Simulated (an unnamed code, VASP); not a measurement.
# P in two plane-wave programs

Aim: how closely do two programs agree when they are given the same cell, functional and k mesh? The cell is taken from a series of runs on this material, whose earlier steps may have relaxed, scaled, displaced or heated it; both programs get it as it stands.

Main program and level: unnamed code; plane waves, with VASP 6.6.1 beside it; PBE with D3(BJ).

### Step 1. The starting structure

Symmetry: Cmce, No. 64, orthorhombic system. Conventional cell: a = 3.389 Å, b = 10.401 Å, c = 4.081 Å, α = 90.00°, β = 90.00°, γ = 90.00°. P has 3 P at 2.24 to 2.25 Å nearest.

### Step 2. The unnamed code: zone-centre phonons, PBE with D3(BJ)

The unnamed code runs on its PAW soft_1 files.

Second derivatives magnify differences that forces hide, and they need a tight electronic threshold.

Contents of input.yaml:

```yaml
crystal:
  lattice:
    - [1.6944025197, -5.2002556994, 0.0]
    - [1.6944025197, 5.2002556994, 0.0]
    - [0.0, 0.0, 4.0812042146]
  atoms:
    - { symbol: P, position: [0.8952826619, 0.1047173381, 0.0696704293] }
    - { symbol: P, position: [0.6047173381, 0.3952826619, 0.5696704293] }
    - { symbol: P, position: [0.1047173381, 0.8952826619, 0.9303295707] }
    - { symbol: P, position: [0.3952826619, 0.6047173381, 0.4303295707] }
kpoints:
  mp_grid: { grid: [16, 16, 12] }
hamiltonian:
  xc: pbe
  dispersion: d3bj
  pseudopotentials: { kind: paw, paw: { folder: soft_1 } }
scf:
  occupations: { method: methfessel_paxton, width: 0.2 }
output:
  eigenvalues: true
phonons:
  method: dfpt
```

Launch:

```bash
> dft run input.yaml --threads 8 --pin off --max-ram 16384MiB --backend cpu --events-out ev --progress --plain --runs-dir out
```

Numbers of over 12 decimals in the logs are rounded to 6 here.

Log:

```text
zone centre: on kpoints.mp_grid the ground state, and the responses unless they are solved on pairs of k-points, stand on 826 of the mesh's 3072 k-points, reduced under 2 symmetry operations, with k and −k counted as one. Each operation leaves every solved displacement unchanged or reverses it
Engine: dft, aarch64-unknown-linux-gnu
Pseudopotentials: kind: paw
Pseudopotential: P, paw, valence charge 5, recommended cutoff 420 eV (normal), soft_1/P.paw
Functional definition: PBE
  parameter kappa = 0.804
  parameter beta = 0.066725
  exchange = pbe_x(kappa = kappa, mu = beta*pi^2/3)
  correlation = pbe_c(beta = beta)
Crystal: 4 atoms, lattice volume = 71.922 Å³
Basis set: ecut = 420 eV, 1413 PW (Γ), exchange–correlation on 80×80×60 points (8 copies of the dense FFT grid, shifted against one another)
Bands: 14, of which v1, the nominal top of the filled ones, is band 10 counted from 1 (9 counted from 0)
Symmetry: 8 space group operations
k-points: 826 of 3072 (irreducible under 2 space group operations, time reversal used)
Non-local potential: P, projectors of the file, l = 0: 2, l = 1: 2, l = 2: 1
PAW form: soft (Blöchl's): semilocal exchange-correlation on the pseudo side does not see the compensation charge
PAW one-centre angular grid: P, 110 points (default); XC on 64 Gauss nodes
Initial density: superposition of atomic densities (chi_scale 0.1, normalization cell)
Initial wavefunctions: pseudopotential atomic-orbital guess
Functional: x = pbe(κ = 0.804, μ = 0.219515), c = pbe(β = 0.066725)
SCF iter   1: F=—  HF=-3024.268396 eV  |F-HF|=—  |Δ(HF+E_count)|=         —  Δρ=3.88e-2  dr2=6.80e-1  ethr=3.10e-3  ⟨swp⟩=7.2  Hψ=88312  notcnv=0
preconditioner: auto → Kerker (q_TF=auto, 2.204 Å⁻¹)  [metal: Δε(μ)=0.049 eV  Ē_g=9.022 eV  σ=0.200 eV  W_gap=0.20  n_scr=12 (ndim 8)  ℏωp=19.6 eV  f_vac=0.000  D(μ)=0.09/eV (n_scr^D=0)]
SCF iter   2: F=—  HF=-3024.184755 eV  |F-HF|=—  |Δ(HF+E_count)|=   8.36e-2  S|Δr|=    0.00e0  Δρ=2.33e-2  dr2=2.62e-1  ethr=3.10e-3  ⟨swp⟩=1.1  Hψ=18288  notcnv=0
SCF iter   3: F=—  HF=-3024.135403 eV  |F-HF|=—  |Δ(HF+E_count)|=   4.94e-2  S|Δr|=    0.00e0  Δρ=1.74e-3  dr2=1.64e-3  ethr=1.31e-3  ⟨swp⟩=1.3  Hψ=12916  notcnv=0
SCF iter   4: F=—  HF=-3024.138105 eV  |F-HF|=—  |Δ(HF+E_count)|=   2.70e-3  S|Δr|=    0.00e0  Δρ=5.81e-4  dr2=1.48e-4  ethr=8.18e-6  ⟨swp⟩=2.8  Hψ=21516  notcnv=0
SCF iter   5: F=—  HF=-3024.138237 eV  |F-HF|=—  |Δ(HF+E_count)|=   1.32e-4  S|Δr|=    0.00e0  Δρ=1.17e-4  dr2=1.05e-5  ethr=7.42e-7  ⟨swp⟩=2.3  Hψ=19933  notcnv=0
SCF iter   6: F=—  HF=-3024.138237 eV  |F-HF|=—  |Δ(HF+E_count)|=   1.17e-7  S|Δr|=    0.00e0  Δρ=2.63e-5  dr2=5.38e-7  ethr=5.24e-8  ⟨swp⟩=2.5  Hψ=20143  notcnv=0
SCF iter   7: F=—  HF=-3024.138237 eV  |F-HF|=—  |Δ(HF+E_count)|=   7.74e-8  S|Δr|=    0.00e0  Δρ=3.27e-6  dr2=7.52e-9  ethr=2.69e-9  ⟨swp⟩=2.5  Hψ=19688  notcnv=0
SCF iter   8: F=—  HF=-3024.138237 eV  |F-HF|=—  |Δ(HF+E_count)|=   2.76e-9  S|Δr|=    0.00e0  Δρ=6.44e-7  dr2=3.36e-10  ethr=3.76e-11  ⟨swp⟩=2.6  Hψ=22105  notcnv=0
SCF iter   9: F=—  HF=-3024.138237 eV  |F-HF|=—  |Δ(HF+E_count)|=  1.78e-10  S|Δr|=    0.00e0  Δρ=1.20e-7  dr2=2.33e-11  ethr=1.68e-12  ⟨swp⟩=2.6  Hψ=19815  notcnv=0
SCF iter  10: F=-3024.138237 eV  HF=-3024.138237 eV  |F-HF|=2.27e-12  |Δ(HF+E_count)|=  7.73e-12  S|Δr|=    0.00e0  Δρ=3.23e-8  dr2=1.54e-12  ethr=1.00e-12  ⟨swp⟩=8.5  Hψ=76539  notcnv=0
SCF 1 converged in 10 iterations: F = -3024.138237 eV  dr2 = 1.54e-12
  greatest PAW one-centre occupation: 0.809 electrons in one spin orbital (limit 2), on the P atom at site 3 (counted from 0), in its partial waves of l = 0
DFPT response loops at Γ: preconditioner auto → Kerker (q_TF=auto, 2.204 Å⁻¹) (partly filled bands, converged f_vac=0.000); β = 1.00, the filter's whole step (`scf.mixing.beta` (0.50) is not read by the response loops under this deck's `scf.mixing.preconditioner`; to damp them name `kerker` or `kerker_dos`, under which they read `scf.mixing.beta`, and type it under 1.00, their step now; both keys bind the ground state too); Broyden in place of MSR1
SCF converged after 10 iterations
Stability not checked: this state was not tested for a lower state beside it, because cold or Methfessel-Paxton smearing, or corrected tetrahedra, fill the levels in a way that the test cannot read (fill_not_monotonic; see scf.lower_state_search)
Free energy (F): -3024.138237 eV
Harris-Foulkes:  -3024.138237 eV  (|F-HF|=2.27e-12)
Internal energy: -3024.139507 eV  (E = F + TS)
E sigma→0 (E₀):  -3024.138554 eV
Entropy (-TS):   0.001270 eV (0.317 meV/atom)
Fermi energy:    8.265491 eV
Step filling:    the computed levels leave a gap of 0.0413 eV = 0.2 smearing widths at the electron count; against every level under it full and every level over it empty, smearing changes F+E_penalty+E_count by +0.389 meV and its σ→0 estimate by +0.072 meV
--- Per-component energies (eV) ---
  E_band       = 30.699558
  E_kinetic    = 273.802432
  E_local      = -222.398133  (includes V_loc(G=0)·N_el)
  E_nonlocal   = 130.209357
  E_hartree    = 61.619963
  E_xc         = -290.998338
  E_vxc        = -243.400080  (∫ρ·V_xc dr)
  E_paw        = -2232.562632  (= ΣΔE_a)
  E_vpaw       = -30.753933  (= ΣTr[D̂ρ^β])
  E_aug_tail   = -0.000001  (compensation charges beyond the density's cutoff)
  E_ewald      = -742.250111
  E_disp       = -1.562045  (pairwise vdW)
  E_smearing   = 0.001270  (= −TS)
  E_closure    = -0.000000  (closes the sum)
  Σ components = -3024.138237   (vs F -3024.138237, Δ=0.00e0)
--- Band table (eV; the first three rows and the last of 826) ---
  k-point 0: bands = [... 6 lower, 4.0661, 5.4323, 5.5396, 7.1635, 9.2825, 9.5415, 10.0176, 11.6789]
  k-point 1: bands = [... 6 lower, 3.9485, 5.4385, 6.0121, 6.8912, 9.2178, 9.9520, 9.9829, 11.4592]
  k-point 2: bands = [... 6 lower, 4.0618, 5.4488, 6.2942, 6.8152, 9.3645, 9.8338, 10.6197, 10.9813]
  k-point 825: bands = [... 6 lower, 5.7416, 5.7416, 7.0243, 7.0243, 9.4671, 9.4671, 10.7284, 10.7284]
--- Phonons (Γ-DFPT): 3 representative perturbations + reference, on 826 of 3072 k-points (Σ response iterations 9) ---
  k mesh reduced under 2 symmetry operations, with k and −k counted as one. Each operation leaves every solved displacement unchanged or reverses it
  ASR residual: 8.547e-6 → 0.000e0 eV/Å²; symmetrization residual: 2.397e-6 eV/Å²
  pairwise dispersion correction: d3bj (s6 = 1.0, s8 = 0.7875, a1 = 0.4289, a2_bohr = 4.4407), with the weights of each atom's references fixed at the reference crystal's, and the forces and stress that the weights' published response gives there kept as a pressure on the atom's counted neighbours (hamiltonian.dispersion)
  ASR residual per site (eV/Å²): 8.55e-6 8.55e-6 8.55e-6 8.55e-6
  Γ frequencies (cm⁻¹): 0.00 0.00 0.00 58.41 182.89 212.05 361.87 396.48 400.42 401.44 434.63 448.62
  non-analytic LO–TO correction: not included (Born effective charges unavailable; polar crystals: no LO–TO splitting at Γ)
```

Run time: 46 s. Hardware: 8 threads of Arm Neoverse V1, shared host; peak memory 2.6 GiB.

(Part 1 of 2 ends here.)

[Lines on the potential files, build, host, timing and source positions are cut from VASP's logs without a mark.]

[Logs are printed without paths, hosts, clocks, repeated set-up lines and the standing remarks that a program may print on its own settings, such as how far it seeks lower states.]

[Hosts, paths, dates, database ids (printed as entryN), source tags and the programs' standing remarks are cut or masked in the printed files.]

[VASP runs that did not converge can be left out without a line of their own.]
